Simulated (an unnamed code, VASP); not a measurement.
## Sn: VASP beside the unnamed code

Aim: how closely do two programs agree when they are given the same cell, functional and k mesh? The structure shown is the start of the unnamed-code relaxation below; VASP solves that cell, so the two are compared at the walk's first step.

Method: plane waves, with VASP 6.6.1 beside it; r2SCAN, in the unnamed code.

**1. Starting point**

The structure is orthorhombic, space group Imma (No. 74). The conventional cell has a = 4.551 Å, b = 4.646 Å, c = 6.597 Å, α = 90.00°, β = 90.00°, γ = 90.00°. Nearest to Sn lie 4 Sn at 2.82 to 2.84 Å.

**2. The unnamed code: relaxation, r2SCAN**

The unnamed code runs on its PAW soft_1 files.

The two programs are compared at the cell with which this relaxation starts, whose forces are those of its first step.

input.yaml

```yaml
crystal:
  lattice:
    - [-0.033458012, 3.2517132428, 3.2985227718]
    - [3.2517132428, -0.033458012, 3.2985227718]
    - [3.2182552307, 3.2182552307, 0.0]
  atoms:
    - { symbol: Sn, position: [0.499169605, 0.499169605, 0.5007698038] }
    - { symbol: Sn, position: [0.750830395, 0.750830395, 0.7492301962] }
  conventional_axes: [[0, 0, 1], [1, -1, 0], [1, 1, -1]]
kpoints:
  mp_grid: { grid: [12, 12, 12], shift: [0.5, 0.5, 0.5] }
hamiltonian:
  xc: r2scan
  pseudopotentials: { kind: paw, paw: { folder: soft_1 } }
scf:
  occupations: { method: gaussian, width: 0.015 }
output:
  forces: true
  stress: true
  eigenvalues: true
relax:
  adjacent_minimum: "off"
  f_tol: 0.001
  max_steps: 60
  cell: { stress_tol: 0.01, fix: [a, angles] }
```

On the command line:

```
$ dft run input.yaml --threads 4 --pin off --max-ram 10240MiB --backend cpu --events-out ev --progress --plain --runs-dir out
```

Numbers of over 12 decimals in the logs are rounded to 6 here.

What it wrote:

```text
Engine: dft, x86_64-unknown-linux-gnu
Pseudopotentials: kind: paw
Pseudopotential: Sn, paw, valence charge 14, recommended cutoff 500 eV (meta_gga), soft_1/Sn.paw
Functional definition: r2SCAN
  parameter k0 = 0.174
  parameter k1 = 0.065
  parameter a1 = 4.9479
  exchange = r2scan_x(k0 = k0, k1 = k1, a1 = a1)
  correlation = r2scan_c
Crystal: 2 atoms, lattice volume = 69.747 Å³
Basis set: ecut = 500 eV, 1793 PW (Γ), exchange–correlation on 144×144×144 points (64 copies of the dense FFT grid, shifted against one another)
Bands: 18, of which v1, the nominal top of the filled ones, is band 14 counted from 1 (13 counted from 0)
Symmetry: 4 space group operations
Space group: C2/m (ITA 12), of the structure as read, at distance tolerance 4.1e-5 Å
k-points: 468 of 1728
Non-local potential: Sn, projectors of the file, l = 0: 2, l = 1: 2, l = 2: 2, l = 3: 1
PAW form: soft (Blöchl's): semilocal exchange-correlation on the pseudo side does not see the compensation charge
PAW frozen core: Sn, regenerated for the run's functional (the file was generated under x = pbe(κ = 0.804, μ = 0.219515), c = pbe(β = 0.066725))
PAW one-centre angular grid: Sn, 590 points (default); XC on 160 Gauss nodes
Initial density: superposition of atomic densities (chi_scale 0.1, normalization cell)
Initial wavefunctions: pseudopotential atomic-orbital guess
Functional: x = r2scan, c = r2scan; τ floored in thin density (d = 2e-4 eV/Å³)
iter 1 solved again at ethr=1.15e-3 eV; its pass at ethr=3.10e-3 eV (dr2=3.22e-1 eV) is discarded
SCF iter   1: F=—  HF=-12077.331073 eV  |F-HF|=—  |Δ(HF+E_count)|=         —  Δρ=2.17e-2  dr2=3.25e-1  dr2_τ=4.25e-3  ethr=1.15e-3  ⟨swp⟩=1.0  Hψ=58606  notcnv=0
preconditioner: auto → Kerker (q_TF=auto, 2.343 Å⁻¹)  [metal: Δε(μ)=0.013 eV  Ē_g=20.859 eV  σ=0.015 eV  W_gap=0.45  n_scr=14 (ndim 8)  ℏωp=23.5 eV  f_vac=0.007  D(μ)=0.15/eV (n_scr^D=0)]
SCF iter   2: F=—  HF=-12077.379978 eV  |F-HF|=—  |Δ(HF+E_count)|=   4.89e-2  Δρ=1.49e-2  dr2=1.68e-1  dr2_τ=1.12e-3  ethr=1.15e-3  ⟨swp⟩=2.0  Hψ=10112  notcnv=0
preconditioner: auto → none  [insulator: Δε(μ)=0.054 eV  Ē_g=20.930 eV  σ=0.015 eV  W_gap=0.99  n_scr=14 (ndim 8)  ℏωp=23.5 eV  f_vac=0.012 (ignored in choosing the arm: the first look at the density read no void)  D(μ)=0.01/eV (n_scr^D=0)  ε∞_Penn≈2.3]
SCF iter   3: F=—  HF=-12077.402800 eV  |F-HF|=—  |Δ(HF+E_count)|=   2.28e-2  Δρ=2.29e-3  dr2=4.28e-3  dr2_τ=5.53e-5  ethr=5.99e-4  ⟨swp⟩=2.9  Hψ=12100  notcnv=0
SCF iter   4: F=—  HF=-12077.403441 eV  |F-HF|=—  |Δ(HF+E_count)|=   6.41e-4  Δρ=4.95e-4  dr2=1.88e-4  dr2_τ=3.40e-6  ethr=1.53e-5  ⟨swp⟩=2.0  Hψ=16848  notcnv=0
SCF iter   5: F=—  HF=-12077.403518 eV  |F-HF|=—  |Δ(HF+E_count)|=   7.70e-5  Δρ=9.98e-5  dr2=4.77e-6  dr2_τ=1.61e-7  ethr=6.73e-7  ⟨swp⟩=2.0  Hψ=16413  notcnv=0
SCF iter   6: F=—  HF=-12077.403521 eV  |F-HF|=—  |Δ(HF+E_count)|=   2.57e-6  Δρ=1.92e-5  dr2=1.53e-7  dr2_τ=3.21e-9  ethr=1.70e-8  ⟨swp⟩=3.0  Hψ=14981  notcnv=0
SCF iter   7: F=-12077.403521 eV  HF=-12077.403521 eV  |F-HF|=3.09e-8  |Δ(HF+E_count)|=   1.70e-7  Δρ=6.70e-6  dr2=4.28e-8  dr2_τ=1.41e-9  ethr=3.57e-10  ⟨swp⟩=6.6  Hψ=40805  notcnv=0
SCF 1 converged in 7 iterations: F = -12077.403521 eV  dr2 = 4.28e-8
  greatest PAW one-centre occupation: 0.989 electrons in one spin orbital (limit 2), on the Sn atom at site 1 (counted from 0), in its partial waves of l = 2
relax step   1: F+E_penalty+E_count = -12077.40352091 eV  Δ(F+E_penalty+E_count) = +0.000e0 eV  max|allowed force component| = 8.667e-2 eV/Å  Δτ_max = 0.0000 Å  P = +0.697 GPa  Ω = 69.747 Å³  fix = [a, alpha, beta, gamma]  reactions: a +1.775 GPa; beta +0.010 GPa/rad  (7 SCF iters, dr2 threshold 1.00e-7 eV, accepted)
[...]
relax step   3: F+E_penalty+E_count = -12077.40423456 eV  Δ(F+E_penalty+E_count) = -7.136e-4 eV  max|allowed force component| = 5.175e-3 eV/Å  Δτ_max = 0.0051 Å  P = +0.549 GPa  Ω = 69.959 Å³  energy of the carried Pulay correction = -5.150e-6 eV  fix = [a, alpha, beta, gamma]  reactions: a +1.484 GPa; beta +0.008 GPa/rad  (9 SCF iters, accepted)
[...]
relax step   4: F+E_penalty+E_count = -12077.40427914 eV  Δ(F+E_penalty+E_count) = -4.458e-5 eV  max|allowed force component| = 6.088e-4 eV/Å  Δτ_max = 0.0002 Å  P = +0.460 GPa  Ω = 70.095 Å³  energy of the carried Pulay correction = -8.439e-6 eV  fix = [a, alpha, beta, gamma]  reactions: a +1.398 GPa; beta +0.008 GPa/rad  (4 SCF iters, dr2 threshold 4.35e-8 eV, accepted)
[...]
relax step   5: F+E_penalty+E_count = -12077.40428721 eV  Δ(F+E_penalty+E_count) = -8.067e-6 eV  max|allowed force component| = 1.394e-4 eV/Å  Δτ_max = 0.0003 Å  P = +0.472 GPa  Ω = 70.075 Å³  energy of the carried Pulay correction = -7.967e-6 eV  fix = [a, alpha, beta, gamma]  reactions: a +1.412 GPa; beta +0.008 GPa/rad  (5 SCF iters, dr2 threshold 3.24e-9 eV, accepted)
[...]
relax step   6: F+E_penalty+E_count = -12077.40429482 eV  Δ(F+E_penalty+E_count) = -7.605e-6 eV  max|allowed force component| = 1.370e-4 eV/Å  Δτ_max = 0.0000 Å  P = +0.472 GPa  Ω = 70.075 Å³  fix = [a, alpha, beta, gamma]  reactions: a +1.412 GPa; beta +0.008 GPa/rad  stress off target by 3.56e-3 GPa on what of the cell is left free  SCF on the basis re-selected at this cell (its energy is not comparable with the rows above)  (5 SCF iters)
basis re-selected at this cell: Δ(F+E_penalty+E_count) = -7.605e-6 eV, ΔP = -0.000 GPa vs the last step (what re-selecting the basis moved, of the pressure what is left beyond the Pulay correction that the steps carried, after the strain that the cell walked since its last selection, with what the two solves' SCF thresholds leave and, on support functions, any second-order correction that the steps lacked; it is no m [...]
SCF converged after 5 iterations
Free energy (F): -12077.404295 eV
Harris-Foulkes:  -12077.404295 eV  (|F-HF|=1.27e-11)
Internal energy: -12077.404295 eV  (E = F + TS)
E sigma→0 (E₀):  -12077.404295 eV
Entropy (-TS):   -0.000000 eV (-0.000 meV/atom)
Fermi energy:    7.469392 eV
--- Per-component energies (eV) ---
  E_band       = -272.859615
  E_kinetic    = 334.369538
  E_local      = -2648.948660  (includes V_loc(G=0)·N_el)
  E_nonlocal   = 289.129934
  E_hartree    = 1289.906405
  E_xc         = -229.360124
  E_vxc        = -168.743889  (∫ρ·V_xc dr)
  E_paw        = -8790.707592  (= ΣΔE_a)
  E_vpaw       = -669.561182  (= ΣTr[D̂ρ^β])
  E_aug_tail   = 0.000194  (compensation charges beyond the density's cutoff)
  E_vtau       = 11.081660  (kinetic-family band-sum trace: ∫τ·v_τ [+ j·A + Jᵃ·Aᵃ] dr)
  E_ewald      = -2323.264631
  E_core_change = 1.470642  (= ΣΔE_core)
  E_smearing   = -0.000000  (= −TS)
  E_closure    = -0.000000  (closes the sum)
  Σ components = -12077.404295   (vs F -12077.404295, Δ=0.00e0)
--- Forces (eV/Å), atoms counted from 1 ---
  atom   1  Sn    -0.00000695    -0.00000695     0.00013703
  atom   2  Sn     0.00000695     0.00000695    -0.00013703
  max |Σ_I F_I| component: 2.71e-20 eV/Å
--- Stress (GPa, compression-positive) ---
        0.707957       0.704399      -0.005462
        0.704399       0.707957      -0.005462
       -0.005462      -0.005462       0.000983
  P = ⅓ Tr σ = 0.4723 GPa (4.723 kbar)
--- Band table (eV; the first three rows and the last of 468) ---
  k-point 0: bands = [... 10 lower, -3.4398, 6.5811, 7.4223, 7.4374, 7.8136, 9.6783, 9.8050, 9.8699]
  k-point 1: bands = [... 10 lower, -3.3443, 5.6955, 7.0272, 7.3578, 8.1945, 9.7817, 9.9092, 10.5248]
  k-point 2: bands = [... 10 lower, -3.1119, 4.4145, 6.6637, 7.0859, 8.1820, 10.1533, 10.3642, 11.4164]
  k-point 467: bands = [... 10 lower, -1.6979, 1.0232, 5.6139, 6.1240, 8.1081, 10.7448, 11.0090, 13.6681]
--- Relaxed structure (5 steps of the walk, 4 accepted, 1 SCFs on fresh bases) ---
  F+E_penalty+E_count = -12077.40429482 eV   max|allowed force component| = 1.370e-4 eV/Å   (the final SCF, on the basis selected at the relaxed cell)
  cell:  # Å, volume = 70.0753 Å³
    - [-0.033925, 3.252181, 3.313090]
    - [3.252181, -0.033925, 3.313090]
    - [3.218255, 3.218255, 2.154374544475999e-13]
  atoms:
    - { symbol: Sn, position: [0.498381, 0.498381, 0.501569] }
    - { symbol: Sn, position: [0.751619, 0.751619, 0.748431] }
```

It took 77 s on 4 threads of AMD EPYC 7B13 (Zen 3), shared host; peak memory 1.1 GiB.

The column dr2 measures how far the density is from self-consistency, as an energy; F and HF (Harris–Foulkes) agree once it is small.

[end of part 1 of 3]

[Lines on the potential files, build, host, timing and source positions are cut from VASP's logs without a mark.]

[Logs are printed without paths, hosts, clocks, repeated set-up lines and the standing remarks that a program may print on its own settings, such as how far it seeks lower states.]

[Hosts, paths, dates, database ids (printed as entryN), source tags and the programs' standing remarks are cut or masked in the printed files.]

[VASP runs that did not converge can be left out without a line of their own.]
